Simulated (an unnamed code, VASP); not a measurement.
# Cross-check of MoSe2 between VASP and the unnamed code, part 3 of 3

One calculation is typed for both programs; each brings its own data sets. How far apart do they land? The cell is taken from a series of runs on this material, whose earlier steps may have relaxed, scaled, displaced or heated it; both programs get it as it stands.

VASP 6.6.1 and the unnamed code.

So far: The starting structure; the unnamed code: zone-centre phonons, LDA; VASP: zone-centre phonons, LDA.

**3. VASP: zone-centre phonons, LDA (continued)**

Level of this step: LDA, no spin polarisation; plane waves and PAW (Se, Mo_sv) (VASP).

Numbers of over 12 decimals in the logs are rounded to 6 here.

OUTCAR, selected parts (step 3):

```text
ion  position               nearest neighbor table
   1  0.333  0.667  0.626-   6 2.51   6 2.51   6 2.51
   2  0.667  0.333  0.126-   5 2.51   5 2.51   5 2.51
   3  0.333  0.667  0.874-   6 2.51   6 2.51   6 2.51
   4  0.667  0.333  0.374-   5 2.51   5 2.51   5 2.51
   5  0.333  0.667  0.250-   2 2.51   4 2.51   2 2.51   4 2.51   2 2.51   4 2.51
   6  0.667  0.333  0.750-   1 2.51   3 2.51   1 2.51   3 2.51   1 2.51   3 2.51

  LATTYP: Found a hexagonal cell.
 ALAT       =     3.2645046624
 C/A-ratio  =     4.0961152239

 Subroutine GETGRP returns: Found 24 space group operations
 (whereof 12 operations were pure point group operations)

The static configuration has the point symmetry D_3d.
 The point group associated with its full space group is D_6h.

 Found     38 irreducible k-points:

   k-points           NKPTS =     38   k-points in BZ     NKDIM =     38   number of bands    NBANDS=     32

   dimension x,y,z NGX =    24 NGY =   24 NGZ =   98
   dimension x,y,z NGXF=    48 NGYF=   48 NGZF=  196

   ENCUT  =  500.0 eV  36.75 Ry    6.06 a.u.   5.95  5.95 24.38*2*pi/ulx,y,z

   NELECT =      52.0000    total number of electrons

 k-points in reciprocal lattice and weights: Automatic mesh
   0.00000000  0.00000000  0.00000000       0.002
   0.08333333  0.00000000  0.00000000       0.014
   0.16666667  0.00000000  0.00000000       0.014
   0.25000000  0.00000000  0.00000000       0.014
   0.33333333  0.00000000  0.00000000       0.014
   0.41666667  0.00000000  0.00000000       0.014
   0.50000000  0.00000000  0.00000000       0.007
   0.08333333  0.08333333  0.00000000       0.014
   0.16666667  0.08333333  0.00000000       0.028
[...]
0.33333333  0.25000000  0.33333333       0.056
   0.33333333  0.33333333  0.33333333       0.009

 average (electrostatic) potential at core
       1 -58.3378       2 -58.3378       3 -58.3378       4 -58.3378       5 -75.6867
       6 -75.6867

  Total       -0.7690664     -0.7690664     -0.6373031      0.0000000      0.0000000     -0.0000000
[...]
2     0.00000    -1.87795     0.00000
    3    -0.00000     0.00000    -0.89500

 Eigenvectors and eigenvalues of the dynamical matrix
 ----------------------------------------------------

   1 f  =   10.692418 THz    67.182445 2PiTHz  356.660683 cm-1    44.220269 meV
             X         Y         Z           dx          dy          dz
     -0.000000  1.884763  8.374471    -0.000000    0.000000    0.307039
      1.632252  0.942381  1.688577    -0.000000    0.000000   -0.307039
     -0.000000  1.884763 11.683210    -0.000000    0.000000    0.307039
      1.632252  0.942381  4.997317    -0.000000    0.000000   -0.307039
     -0.000000  1.884763  3.342947    -0.000000    0.000000    0.558081
      1.632252  0.942381 10.028840     0.000000   -0.000000   -0.558081

   2 f  =   10.624443 THz    66.755346 2PiTHz  354.393284 cm-1    43.939147 meV
             X         Y         Z           dx          dy          dz
     -0.000000  1.884763  8.374471    -0.000000   -0.000000   -0.307419
      1.632252  0.942381  1.688577    -0.000000   -0.000000   -0.307419
     -0.000000  1.884763 11.683210    -0.000000   -0.000000   -0.307419
      1.632252  0.942381  4.997317    -0.000000   -0.000000   -0.307419
     -0.000000  1.884763  3.342947    -0.000000   -0.000000    0.557662
      1.632252  0.942381 10.028840     0.000000    0.000000    0.557662

   3 f  =    8.661323 THz    54.420696 2PiTHz  288.910631 cm-1    35.820337 meV
             X         Y         Z           dx          dy          dz
     -0.000000  1.884763  8.374471     0.307207    0.000006    0.000000
      1.632252  0.942381  1.688577     0.307207    0.000006   -0.000000
     -0.000000  1.884763 11.683210     0.307207    0.000006   -0.000000
      1.632252  0.942381  4.997317     0.307207    0.000006   -0.000000
     -0.000000  1.884763  3.342947    -0.557896   -0.000011    0.000000
      1.632252  0.942381 10.028840    -0.557896   -0.000011    0.000000

   4 f  =    8.661323 THz    54.420696 2PiTHz  288.910631 cm-1    35.820337 meV
             X         Y         Z           dx          dy          dz
     -0.000000  1.884763  8.374471    -0.000006    0.307207    0.000000
      1.632252  0.942381  1.688577    -0.000006    0.307207   -0.000000
     -0.000000  1.884763 11.683210    -0.000006    0.307207   -0.000000
      1.632252  0.942381  4.997317    -0.000006    0.307207    0.000000
     -0.000000  1.884763  3.342947     0.000011   -0.557896   -0.000000
      1.632252  0.942381 10.028840     0.000011   -0.557896    0.000000

   5 f  =    8.660774 THz    54.417247 2PiTHz  288.892317 cm-1    35.818066 meV
             X         Y         Z           dx          dy          dz
     -0.000000  1.884763  8.374471     0.306677    0.000001   -0.000000
      1.632252  0.942381  1.688577    -0.306677   -0.000001   -0.000000
     -0.000000  1.884763 11.683210     0.306677    0.000001    0.000000
      1.632252  0.942381  4.997317    -0.306677   -0.000001   -0.000000
     -0.000000  1.884763  3.342947     0.558479    0.000001    0.000000
      1.632252  0.942381 10.028840    -0.558479   -0.000001    0.000000

   6 f  =    8.660774 THz    54.417247 2PiTHz  288.892317 cm-1    35.818066 meV
             X         Y         Z           dx          dy          dz
     -0.000000  1.884763  8.374471     0.000001   -0.306677   -0.000000
      1.632252  0.942381  1.688577    -0.000001    0.306677   -0.000000
     -0.000000  1.884763 11.683210     0.000001   -0.306677    0.000000
      1.632252  0.942381  4.997317    -0.000001    0.306677    0.000000
     -0.000000  1.884763  3.342947     0.000001   -0.558479    0.000000
      1.632252  0.942381 10.028840    -0.000001    0.558479   -0.000000

   7 f  =    7.327311 THz    46.038850 2PiTHz  244.412773 cm-1    30.303308 meV
             X         Y         Z           dx          dy          dz
     -0.000000  1.884763  8.374471     0.000000   -0.000000    0.500000
      1.632252  0.942381  1.688577    -0.000000   -0.000000   -0.500000
     -0.000000  1.884763 11.683210     0.000000   -0.000000   -0.500000
      1.632252  0.942381  4.997317    -0.000000   -0.000000    0.500000
     -0.000000  1.884763  3.342947     0.000000   -0.000000    0.000000
      1.632252  0.942381 10.028840    -0.000000    0.000000   -0.000000

   8 f  =    7.298174 THz    45.855777 2PiTHz  243.440868 cm-1    30.182807 meV
             X         Y         Z           dx          dy          dz
     -0.000000  1.884763  8.374471     0.000000    0.000000   -0.500000
      1.632252  0.942381  1.688577    -0.000000   -0.000000   -0.500000
     -0.000000  1.884763 11.683210     0.000000    0.000000    0.500000
      1.632252  0.942381  4.997317     0.000000   -0.000000    0.500000
     -0.000000  1.884763  3.342947    -0.000000   -0.000000    0.000000
      1.632252  0.942381 10.028840    -0.000000   -0.000000    0.000000

   9 f  =    5.088660 THz    31.972991 2PiTHz  169.739412 cm-1    21.044995 meV
             X         Y         Z           dx          dy          dz
     -0.000000  1.884763  8.374471    -0.500000   -0.000001    0.000000
      1.632252  0.942381  1.688577    -0.500000   -0.000001    0.000000
     -0.000000  1.884763 11.683210     0.500000    0.000001   -0.000000
      1.632252  0.942381  4.997317     0.500000    0.000001   -0.000000
     -0.000000  1.884763  3.342947    -0.000000    0.000000   -0.000000
      1.632252  0.942381 10.028840    -0.000000    0.000000    0.000000

  10 f  =    5.088660 THz    31.972991 2PiTHz  169.739412 cm-1    21.044995 meV
             X         Y         Z           dx          dy          dz
     -0.000000  1.884763  8.374471    -0.000001    0.500000   -0.000000
      1.632252  0.942381  1.688577    -0.000001    0.500000    0.000000
     -0.000000  1.884763 11.683210     0.000001   -0.500000    0.000000
      1.632252  0.942381  4.997317     0.000001   -0.500000   -0.000000
     -0.000000  1.884763  3.342947    -0.000000    0.000000   -0.000000
      1.632252  0.942381 10.028840     0.000000    0.000000   -0.000000

  11 f  =    5.068289 THz    31.844996 2PiTHz  169.059910 cm-1    20.960748 meV
             X         Y         Z           dx          dy          dz
     -0.000000  1.884763  8.374471    -0.500000    0.000006   -0.000000
      1.632252  0.942381  1.688577     0.500000   -0.000006   -0.000000
     -0.000000  1.884763 11.683210     0.500000   -0.000006    0.000000
      1.632252  0.942381  4.997317    -0.500000    0.000006    0.000000
     -0.000000  1.884763  3.342947     0.000000    0.000000    0.000000
      1.632252  0.942381 10.028840     0.000000   -0.000000   -0.000000

  12 f  =    5.068289 THz    31.844996 2PiTHz  169.059910 cm-1    20.960748 meV
             X         Y         Z           dx          dy          dz
     -0.000000  1.884763  8.374471    -0.000006   -0.500000    0.000000
      1.632252  0.942381  1.688577     0.000006    0.500000    0.000000
     -0.000000  1.884763 11.683210     0.000006    0.500000   -0.000000
      1.632252  0.942381  4.997317    -0.000006   -0.500000   -0.000000
     -0.000000  1.884763  3.342947     0.000000   -0.000000    0.000000
      1.632252  0.942381 10.028840     0.000000    0.000000   -0.000000

  13 f  =    0.642770 THz     4.038644 2PiTHz   21.440505 cm-1     2.658283 meV
             X         Y         Z           dx          dy          dz
     -0.000000  1.884763  8.374471    -0.000000    0.000000   -0.394623
      1.632252  0.942381  1.688577     0.000000   -0.000000    0.394623
     -0.000000  1.884763 11.683210    -0.000000    0.000000   -0.394623
      1.632252  0.942381  4.997317     0.000000   -0.000000    0.394623
     -0.000000  1.884763  3.342947     0.000000   -0.000000    0.434219
      1.632252  0.942381 10.028840    -0.000000    0.000000   -0.434219
    [... 43 further lines ...]
     -0.000000  1.884763  3.342947    -0.391275    0.188829   -0.000000
      1.632252  0.942381 10.028840    -0.391275    0.188829   -0.000000

 MACROSCOPIC STATIC DIELECTRIC TENSOR IONIC CONTRIBUTION
 ------------------------------------------------------
           0.564503     0.000000    -0.000000
           0.000000     0.564503    -0.000000
          -0.000000    -0.000000     0.085219
 ------------------------------------------------------

 ELASTIC MODULI CONTR FROM IONIC RELAXATION (kBar)
 Direction    XX          YY          ZZ          XY          YZ          ZX
 --------------------------------------------------------------------------------
 XX        -390.0138   -236.0652   -865.3246      0.0000     -0.0000      0.0000
 YY        -236.0652   -390.0138   -865.3246      0.0000      0.0000     -0.0000
 ZZ        -865.3246   -865.3246  -2391.9875      0.0000      0.0000     -0.0000
 XY           0.0000      0.0000      0.0000    -76.9743     -0.0000     -0.0000
 YZ          -0.0000      0.0000      0.0000     -0.0000  -1184.9267      0.0000
 ZX           0.0000     -0.0000     -0.0000      0.0000      0.0000   -988.7185
 --------------------------------------------------------------------------------

 PIEZOELECTRIC TENSOR IONIC CONTR  for field in x, y, z        (C/m^2)
          XX          YY          ZZ          XY          YZ          ZX
  --------------------------------------------------------------------------------
  x     0.00000    -0.00000    -0.00000     0.00000     0.00000    -0.00000
  y    -0.00000    -0.00000     0.00000    -0.00000    -0.00000     0.00000
  z    -0.00000    -0.00000    -0.00000    -0.00000     0.00000    -0.00000
```

The dielectric response converges more slowly with the mesh than energies do, so tensor and charges may still move on a finer one.

**4. Comparison**

Known differences besides the potentials themselves: the two LDA forms differ slightly; fixed occupations in the unnamed code, narrow Gaussian smearing in VASP; VASP's response is taken on the typed mesh, the unnamed code refines its own for the field response alone; the data sets hold 92 valence electrons in the unnamed code (on its PAW soft_1 files) and 52 in VASP; the cutoff is 420 eV in the unnamed code and 500 eV in VASP; VASP's log shows a relativistic correction to its local exchange, the unnamed code's none. Total energies have different zeros and are not compared.

Compared:

```csv
quantity,unnamed code,VASP,difference
ε∞ xx,15.95,15.95,-0.05 %
ε∞ yy,15.95,15.95,-0.05 %
ε∞ zz,6.83,6.85,-0.26 %
Born charge of Se1 (mean of the diagonal) (e),0.77,0.78,-0.01
Born charge of Mo5 (mean of the diagonal) (e),-1.53,-1.55,+0.02
optical mode 1 to 2 (cm⁻¹),18.3,19.4,-1.1
optical mode 3 (cm⁻¹),19.5,21.4,-1.9
optical mode 4 to 5 (cm⁻¹),168.5,169.1,-0.34 %
optical mode 6 to 7 (cm⁻¹),169.1,169.7,-0.36 %
optical mode 8 (cm⁻¹),242.1,243.4,-0.57 %
optical mode 9 (cm⁻¹),242.2,244.4,-0.91 %
optical mode 10 to 13 (cm⁻¹),287.8,288.9,-0.38 %
optical mode 14 (cm⁻¹),352.4,354.4,-0.57 %
optical mode 15 (cm⁻¹),354.4,356.7,-0.63 %
```

Modes are paired by rising frequency, not by their patterns, so a pair may set unlike modes beside each other; they are those without the splitting of longitudinal modes.

**5. Outcome**

| Quantity | Value |
| --- | --- |
| r.m.s. difference of the optical zone-centre modes, each program's sorted by frequency (zone-centre phonons, LDA) | 1.4 cm⁻¹ |
| difference in optical mode 9 (zone-centre phonons, LDA) | -0.9 % |

In words: The r.m.s. difference of the optical zone-centre modes, each program's sorted by frequency is 1.4 cm⁻¹ (zone-centre phonons, LDA). The data sets hold unlike numbers of valence electrons (92 in the unnamed code and 52 in VASP), so part of the differences may come from the potentials. Among the rows given in per cent, the largest difference of the zone-centre phonons, LDA pair is in optical mode 9, -0.9 %. Such differences can come from data sets, numerical settings and the points named under the comparisons, not from the functional's error against experiment.

Wall times of the underlying runs (LDA, MoSe2, 6 atoms, k-mesh 12×12×3), on shared hosts:

| program | run | cutoff | hardware | wall time |
| --- | --- | --- | --- | --- |
| VASP | DFPT phonons and dielectric response | 500 eV | 2 MPI ranks of Intel Xeon 6975P-C (Granite Rapids) | not given |
| unnamed code | DFPT phonons | 420 eV | 8 threads of Arm Neoverse V1 | 2.6 min |

[Lines on the potential files, build, host, timing and source positions are cut from VASP's logs without a mark.]

[Logs are printed without paths, hosts, clocks, repeated set-up lines and the standing remarks that a program may print on its own settings, such as how far it seeks lower states.]

[Hosts, paths, dates, database ids (printed as entryN), source tags and the programs' standing remarks are cut or masked in the printed files.]

[VASP runs that did not converge can be left out without a line of their own.]
